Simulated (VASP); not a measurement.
# LuSb (Fm-3m) in VASP: notebook, part 3 of 3

VASP 6.6.1.

## (5) Relaxation of cell and atoms, PBEsol

This run uses another cell than the first one, of 26.96 Å³/atom.

File INCAR:

```
SYSTEM = LuSb
  PREC = Accurate
  ENCUT = 600
  EDIFF = 1E-7
  ISMEAR = -1
  SIGMA = 0.15
  LREAL = .False.
  LASPH = .True.
  NELM = 60
  ALGO = Normal
  ISIF = 3
  LWAVE = .False.
  LCHARG = .False.
  GGA = PS
  IBRION = 2
  NSW = 80
  EDIFFG = -0.001
```

File KPOINTS:

```
Automatic mesh
0
Gamma
  12 12 12
  0 0 0
```

File POSCAR:

```
LuSb
1.0
    0.0000000000      2.9985872497      2.9985872497
    2.9985872497      0.0000000000      2.9985872497
    2.9985872497      2.9985872497      0.0000000000
Lu Sb
1 1
Direct
    0.0000000000      0.0000000000      0.0000000000
    0.5000000000      0.5000000000      0.5000000000
```

Potentials or basis: VASP PAW PBE potentials, release 64 (Lu, Sb).

The run is started by

```
$ cat potpaw_PBE.64/Lu/POTCAR potpaw_PBE.64/Sb/POTCAR > POTCAR
$ mpirun -np 1 vasp_std > vasp.out
```

OUTCAR:

```text
SYSTEM = LuSb
   PREC = Accurate
   ENCUT = 600
   EDIFF = 1E-7
   ISMEAR = -1
   LREAL = .False.
   LASPH = .True.
   NELM = 60
   ISIF = 3
   GGA = PS
   IBRION = 2
   NSW = 80
   EDIFFG = -0.001

 ion  position               nearest neighbor table
   1  0.000  0.000  0.000-   2 3.00   2 3.00   2 3.00   2 3.00   2 3.00   2 3.00
   2  0.500  0.500  0.500-   1 3.00   1 3.00   1 3.00   1 3.00   1 3.00   1 3.00

  LATTYP: Found a face centered cubic cell.
 ALAT       =     5.9971744994

  Lattice vectors:

 A1 = (   0.0000000000,   2.9985872497,   2.9985872497)
 A2 = (   2.9985872497,   0.0000000000,   2.9985872497)
 A3 = (   2.9985872497,   2.9985872497,   0.0000000000)

Analysis of symmetry for initial positions (statically):
=====================================================================
 Subroutine PRICEL returns:
 Original cell was already a primitive cell.

 Routine SETGRP: Setting up the symmetry group for a
 face centered cubic supercell.

 Subroutine GETGRP returns: Found 48 space group operations
 (whereof 48 operations were pure point group operations)
[... 166 lines left out ...]

------------------------ aborting loop because EDIFF is reached ----------------------------------------

  FORCE on cell =-STRESS in cart. coord.  units (eV):
  Direction    XX          YY          ZZ          XY          YZ          ZX
  --------------------------------------------------------------------------------------
  -------------------------------------------------------------------------------------
  Total        0.0766284      0.0766284      0.0766284      0.0000000     -0.0000000      0.0000000
  in kB        2.2767763      2.2767763      2.2767763      0.0000000     -0.0000000      0.0000000
  external PRESSURE =       2.2767763 kB  Pullay stress =       0.0000000 kB
[... 59 lines left out ...]
--------------------------------------- Ionic step        3  -------------------------------------------

 number of electron      30.0000005 magnetization

 Free energy of the ion-electron system (eV)
  ---------------------------------------------------
  ext. energy  EPLUGINS =         0.00000000
  ---------------------------------------------------
  free energy    TOTEN  =       -11.56234915 eV

  energy without entropy =      -11.53680090  energy(sigma->0) =      -11.54957502

 E-fermi :   5.0579     XC(G=0): -10.5920

 val. band max:        4.9973959284   @ k =   0.0833   0.0000   0.0000
 cond. band min:       5.1204013496   @ k =   0.4167   0.3333   0.0000
 fundamental gap:      0.1230054212
 Fermi energy:         5.0579312628

 k-point     1 :       0.0000    0.0000    0.0000
  band No.  band energies     occupation
      1     -51.3913      2.00000
      2     -22.0442      2.00000
      3     -22.0442      2.00000
      4     -22.0442      2.00000
      5      -5.4927      2.00000
      6      -0.1273      2.00000
[... 505 lines left out ...]
      6      -0.1135      2.00000
[... 11 lines left out ...]
     18       8.2245      0.00000
     19       9.8743      0.00000

 [... further k-points ...]
[... 5 lines left out ...]
  --------------------------------------------------------------------------------------
  -------------------------------------------------------------------------------------
  Total       -0.0004601     -0.0004601     -0.0004601      0.0000000      0.0000000     -0.0000000
  in kB       -0.0136247     -0.0136247     -0.0136247      0.0000000      0.0000000     -0.0000000
  external PRESSURE =      -0.0136247 kB  Pullay stress =       0.0000000 kB
[... 17 lines left out ...]
  FREE ENERGIE OF THE ION-ELECTRON SYSTEM (eV)
  ---------------------------------------------------
  free  energy   TOTEN  =       -11.5623491470 eV

  energy  without entropy=      -11.5368008981  energy(sigma->0) =      -11.54957502

 reached required accuracy - stopping structural energy minimisation
```

CONTCAR:

```text
LuSb
   1.00000000000000
     0.0000000000000000    3.0019336735426969    3.0019336735426969
     3.0019336735426969   -0.0000000000000000    3.0019336735426969
     3.0019336735426969    3.0019336735426969   -0.0000000000000000
  Lu              Sb
     1     1
Direct
     0.0000000000000000    0.0000000000000000    0.0000000000000000
     0.5000000000000000    0.5000000000000000    0.5000000000000000

  0.00000000E+00  0.00000000E+00  0.00000000E+00
  0.00000000E+00  0.00000000E+00  0.00000000E+00
```

Wall time 6.9 min (1 thread of Intel Xeon Platinum 8175M at 2.50GHz (Skylake/Cascade Lake), shared host); peak memory 0.29 GiB.

What came out:

| Property | Result |
| --- | --- |
| Free energy | -11.5623 eV |
| Relaxed volume | 27.05 Å³/atom |
| Relaxed cell | a = 4.245 Å, b = 4.245 Å, c = 4.245 Å, α = 60.00°, β = 60.00°, γ = 60.00° |
| Space group after relaxing (to 0.1 Å) | Fm-3m (No. 225) |
| Energy gained by relaxing | 0.1 meV/atom |
| Ionic steps | 3 |
| Pressure after relaxing | 0.0 GPa |
| Band gap on the k mesh | zero (bands 15 and 16 overlap by 1.53 eV) |

Step by step:
| step | energy change (eV) | largest force (eV/Å) | pressure (GPa) | volume (Å³) |
| --- | --- | --- | --- | --- |
| 1 | 0.0000 | 0.0000 | 0.23 | 53.92 |
| 2 | -0.0001 | 0.0000 | -0.13 | 54.22 |
| 3 | -0.0001 | 0.0000 | 0.00 | 54.10 |

Final structure:
```
CELL_PARAMETERS angstrom
0.00000 3.00193 3.00193
3.00193 0.00000 3.00193
3.00193 3.00193 0.00000
ATOMIC_POSITIONS crystal
Lu 0.00000 0.00000 0.00000
Sb 0.50000 0.50000 0.50000
```

Caveat: the PAW data sets were made with another functional, which shifts forces and pressure a little; spin-orbit coupling is left out, which moves the levels of the heavy elements.

## (6) The runs side by side

| task | cell | k mesh | cutoff (eV) | smearing | gap on the mesh (eV) | pressure (GPa) |
| --- | --- | --- | --- | --- | --- | --- |
| single point | a = 4.298 Å, angles 60.0°, 2 atoms | 6 × 6 × 6 | 520 | gaussian 0.1 eV | none | -2.2 |
| single point | a = 4.241 Å, angles 60.0°, 2 atoms | 12 × 12 × 12 | 520 | gaussian 0.1 eV | none | 0.2 |
| single point | a = 4.240 Å, angles 60.0°, 2 atoms | 12 × 12 × 12 | 520 | fermi-dirac 0.15 eV | none | 0.3 |
| relaxation of cell and atoms | relaxed from a = 4.241 Å, angles 60.0°, 2 atoms | 12 × 12 × 12 | 600 | fermi-dirac 0.15 eV | none | 0.0 |

Alike in all rows: level PBEsol; potentials or basis VASP PAW PBE potentials, release 64 (Lu, Sb); no spin polarisation.

Caveats: the PAW data sets were made with another functional, which shifts forces and pressure a little; spin-orbit coupling is left out, which moves the levels of the heavy elements.

Absolute energies hang on the potentials; compare differences alone.

The gap in the log of VASP goes by the Fermi energy; the results here count the filled bands.